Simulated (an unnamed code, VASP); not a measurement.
## Cross-check of Ge (Germanium) between VASP and the unnamed code

One calculation is typed for both programs; each brings its own data sets. How far apart do they land? Of the first pair: The structure shown is the end of the unnamed-code relaxation below.

Calculated with the unnamed code; plane waves, with VASP 6.6.1 beside it; LDA.

### 1. The structure

The structure is tetragonal, space group I4_1/amd (No. 141). The conventional cell has a = 3.964 Å, b = 3.964 Å, c = 5.678 Å, α = 90.00°, β = 90.00°, γ = 90.00°. Nearest to Ge lie 4 Ge at 2.44 Å.

### 2. The unnamed code: relaxation, LDA

The unnamed code runs on its PAW soft_1 files.

This run makes the geometry at which the two programs are then compared.

input.yaml

```yaml
crystal:
  lattice:
    - [0.0, 2.8107426723, 2.838850099]
    - [2.8107426723, 0.0, 2.838850099]
    - [2.8107426723, 2.8107426723, 0.0]
  atoms:
    - { symbol: Ge, position: [0.4999761676, 0.4999761676, 0.4999761676] }
    - { symbol: Ge, position: [0.7500238324, 0.7500238324, 0.7500238324] }
  conventional_axes: [[-1, 1, 1], [1, -1, 1], [1, 1, -1]]
kpoints:
  mp_grid: { grid: [12, 12, 12], shift: [0.5, 0.5, 0.5] }
hamiltonian:
  xc: lda
  pseudopotentials: { kind: paw, paw: { folder: soft_1 }, xc_functional: pbe }
scf:
  occupations: { method: gaussian, width: 0.015 }
output:
  forces: true
  stress: true
  eigenvalues: true
relax:
  adjacent_minimum: "off"
  f_tol: 0.001
  max_steps: 60
  cell: { stress_tol: 0.01, fix: [c, angles] }
```

Started as:

```bash
> dft run input.yaml --threads 4 --pin off --max-ram 10240MiB --backend cpu --events-out ev --progress --plain --runs-dir out
```

Numbers of over 12 decimals in the logs are rounded to 6 here.

Log:

```text
Engine: dft, x86_64-unknown-linux-gnu
Pseudopotentials: kind: paw
Pseudopotential: Ge, paw, valence charge 14, recommended cutoff 420 eV (normal), soft_1/Ge.paw
Functional definition: SPW92
  exchange = slater_x
  correlation = pw_c
Crystal: 2 atoms, lattice volume = 44.855 Å³
Basis set: ecut = 420 eV, 893 PW (Γ)
Bands: 18, of which v1, the nominal top of the filled ones, is band 14 counted from 1 (13 counted from 0)
Symmetry: 4 space group operations
Space group: C2/m (ITA 12), of the structure as read, at distance tolerance 3.6e-5 Å
k-points: 468 of 1728
Non-local potential: Ge, projectors of the file, l = 0: 2, l = 1: 2, l = 2: 3, l = 3: 1
PAW form: soft (Blöchl's): semilocal exchange-correlation on the pseudo side does not see the compensation charge
PAW frozen core: Ge, regenerated for the run's functional, and the local potential with it (the file was generated under x = pbe(κ = 0.804, μ = 0.219515), c = pbe(β = 0.066725))
PAW one-centre angular grid: Ge, 590 points (default); XC on 64 Gauss nodes
Initial density: superposition of atomic densities (chi_scale 0.1, normalization cell)
Initial wavefunctions: pseudopotential atomic-orbital guess
Functional: x = slater, c = lda
SCF iter   1: F=—  HF=-8431.587737 eV  |F-HF|=—  |Δ(HF+E_count)|=         —  Δρ=3.49e-2  dr2=5.01e-1  ethr=3.10e-3  ⟨swp⟩=6.0  Hψ=39190  notcnv=0
preconditioner: auto → none  [insulator: Δε(μ)=0.245 eV  Ē_g=23.443 eV  σ=0.015 eV  W_gap=1.00  n_scr=14 (ndim 8)  ℏωp=29.3 eV  f_vac=0.000  D(μ)=0.00/eV (n_scr^D=0)  ε∞_Penn≈2.6]
SCF iter   2: F=—  HF=-8431.468362 eV  |F-HF|=—  |Δ(HF+E_count)|=   1.19e-1  Δρ=1.60e-2  dr2=8.27e-2  ethr=1.79e-3  ⟨swp⟩=2.0  Hψ=14038  notcnv=0
SCF iter   3: F=—  HF=-8431.453474 eV  |F-HF|=—  |Δ(HF+E_count)|=   1.49e-2  Δρ=2.25e-3  dr2=5.80e-4  ethr=2.95e-4  ⟨swp⟩=2.0  Hψ=12192  notcnv=0
SCF iter   4: F=—  HF=-8431.453646 eV  |F-HF|=—  |Δ(HF+E_count)|=   1.72e-4  Δρ=4.88e-4  dr2=8.60e-5  ethr=2.07e-6  ⟨swp⟩=2.0  Hψ=16834  notcnv=0
SCF iter   5: F=—  HF=-8431.453421 eV  |F-HF|=—  |Δ(HF+E_count)|=   2.26e-4  Δρ=5.35e-5  dr2=8.53e-7  ethr=3.07e-7  ⟨swp⟩=2.0  Hψ=16452  notcnv=0
SCF iter   6: F=—  HF=-8431.453418 eV  |F-HF|=—  |Δ(HF+E_count)|=   2.93e-6  Δρ=3.82e-5  dr2=3.28e-7  ethr=3.57e-10  ⟨swp⟩=5.9  Hψ=38837  notcnv=0
SCF iter   7: F=-8431.453417 eV  HF=-8431.453417 eV  |F-HF|=1.05e-8  |Δ(HF+E_count)|=   3.05e-7  Δρ=4.64e-6  dr2=4.24e-9  ethr=3.57e-10  ⟨swp⟩=3.0  Hψ=31840  notcnv=0
SCF 1 converged in 7 iterations: F = -8431.453417 eV  dr2 = 4.24e-9
  greatest PAW one-centre occupation: 0.998 electrons in one spin orbital (limit 2), on the Ge atom at site 1 (counted from 0), in its partial waves of l = 2
relax step   1: F+E_penalty+E_count = -8431.45341737 eV  Δ(F+E_penalty+E_count) = +0.000e0 eV  max|allowed force component| = 1.004e-3 eV/Å  Δτ_max = 0.0000 Å  P = -0.701 GPa  Ω = 44.855 Å³  fix = [c, alpha, beta, gamma]  reactions: c -1.208 GPa; alpha +0.007, beta +0.007, gamma +0.007 GPa/rad  (7 SCF iters, dr2 threshold 1.00e-7 eV, accepted)
[...]
relax step   2: F+E_penalty+E_count = -8431.45378901 eV  Δ(F+E_penalty+E_count) = -3.716e-4 eV  max|allowed force component| = 1.338e-4 eV/Å  Δτ_max = 0.0000 Å  P = -0.381 GPa  Ω = 44.649 Å³  energy of the carried Pulay correction = +4.026e-5 eV  fix = [c, alpha, beta, gamma]  reactions: c -1.010 GPa; alpha +0.008, beta +0.008, gamma +0.009 GPa/rad  (3 SCF iters, dr2 threshold 2.00e-7 eV, accepted)
[...]
relax step   3: F+E_penalty+E_count = -8431.45380331 eV  Δ(F+E_penalty+E_count) = -1.430e-5 eV  max|allowed force component| = 2.993e-5 eV/Å  Δτ_max = 0.0000 Å  P = -0.325 GPa  Ω = 44.614 Å³  energy of the carried Pulay correction = +4.719e-5 eV  fix = [c, alpha, beta, gamma]  reactions: c -0.975 GPa; alpha +0.007, beta +0.007, gamma +0.009 GPa/rad  (4 SCF iters, dr2 threshold 1.08e-8 eV, accepted)
[...]
relax step   4: F+E_penalty+E_count = -8431.45375535 eV  Δ(F+E_penalty+E_count) = +4.796e-5 eV  max|allowed force component| = 3.217e-5 eV/Å  Δτ_max = 0.0000 Å  P = -0.325 GPa  Ω = 44.614 Å³  fix = [c, alpha, beta, gamma]  reactions: c -0.975 GPa; alpha +0.007, beta +0.007, gamma +0.009 GPa/rad  stress off target by 2.29e-4 GPa on what of the cell is left free  SCF on the basis re-selected at this cell (its energy is not comparable with the rows above)  (4 SCF iters)
basis re-selected at this cell: Δ(F+E_penalty+E_count) = +4.796e-5 eV, ΔP = -0.000 GPa vs the last step (what re-selecting the basis moved, of the pressure what is left beyond the Pulay correction that the steps carried, after the strain that the cell walked since its last selection, with what the two solves' SCF thresholds leave and, on support functions, any second-order correction that the steps lacked; it is no m [...]
SCF converged after 4 iterations
Free energy (F): -8431.453755 eV
Harris-Foulkes:  -8431.453755 eV  (|F-HF|=0.00e0)
Internal energy: -8431.453755 eV  (E = F + TS)
E sigma→0 (E₀):  -8431.453755 eV
Fermi energy:    8.468956 eV
--- Per-component energies (eV) ---
  E_band       = -306.523686
  E_kinetic    = 187.021085
  E_local      = -4490.057967  (includes V_loc(G=0)·N_el)
  E_nonlocal   = 442.040786
  E_hartree    = 2138.409717
  E_xc         = -143.126908
  E_vxc        = -131.640800  (∫ρ·V_xc dr)
  E_paw        = -3869.086108  (= ΣΔE_a)
  E_vpaw       = -590.706267  (= ΣTr[D̂ρ^β])
  E_aug_tail   = 0.000031  (compensation charges beyond the density's cutoff)
  E_ewald      = -2700.471044
  E_core_change = 3.816653  (= ΣΔE_core)
  E_smearing   = -0.000000  (= −TS)
  E_closure    = -0.000000  (closes the sum)
  Σ components = -8431.453755   (vs F -8431.453755, Δ=0.00e0)
--- Forces (eV/Å), atoms counted from 1 ---
  atom   1  Ge    -0.00003217    -0.00003217    -0.00001526
  atom   2  Ge     0.00003217     0.00003217     0.00001526
  max |Σ_I F_I| component: 1.69e-21 eV/Å
--- Stress (GPa, compression-positive) ---
        0.000229      -0.009058      -0.007320
       -0.009058       0.000229      -0.007320
       -0.007320      -0.007320      -0.975154
  P = ⅓ Tr σ = -0.3249 GPa (-3.249 kbar)
--- Band table (eV; the first three rows and the last of 468) ---
  k-point 0: bands = [... 10 lower, -4.4798, 7.6493, 8.3438, 8.4105, 9.0043, 11.0024, 11.0087, 11.0736]
  k-point 1: bands = [... 10 lower, -4.3647, 6.4777, 7.8401, 8.3383, 9.5746, 11.1241, 11.1796, 11.8173]
  k-point 2: bands = [... 10 lower, -4.0822, 4.8977, 7.3970, 8.0184, 9.4923, 11.5562, 11.7906, 12.9248]
  k-point 467: bands = [... 10 lower, -2.3137, 0.7434, 6.2071, 6.8563, 9.2736, 12.0367, 12.4047, 15.7828]
--- Relaxed structure (3 steps of the walk, 3 accepted, 1 SCFs on fresh bases) ---
  F+E_penalty+E_count = -8431.45375535 eV   max|allowed force component| = 3.217e-5 eV/Å   (the final SCF, on the basis selected at the relaxed cell)
  cell:  # Å, volume = 44.6138 Å³
    - [0, 2.803162, 2.838850099]
    - [2.803162, 0, 2.838850099]
    - [2.803162, 2.803162, 0]
  atoms:
    - { symbol: Ge, position: [0.499969, 0.499969, 0.499980] }
    - { symbol: Ge, position: [0.750031, 0.750031, 0.750020] }
```

It took 12 s on 4 threads of Intel Xeon 6975P-C (Granite Rapids), shared host; peak memory 0.62 GiB.

In the SCF lines HF is the Harris–Foulkes energy and dr2 the Hartree energy of the density residual, in eV; the loop may stop once dr2 is under the threshold and the program's other checks hold. Hψ counts applications of the Hamiltonian.

(Part 1 of 5 ends here.)

[Lines on the potential files, build, host, timing and source positions are cut from VASP's logs without a mark.]

[Logs are printed without paths, hosts, clocks, repeated set-up lines and the standing remarks that a program may print on its own settings, such as how far it seeks lower states.]

[Hosts, paths, dates, database ids (printed as entryN), source tags and the programs' standing remarks are cut or masked in the printed files.]

[VASP runs that did not converge can be left out without a line of their own.]
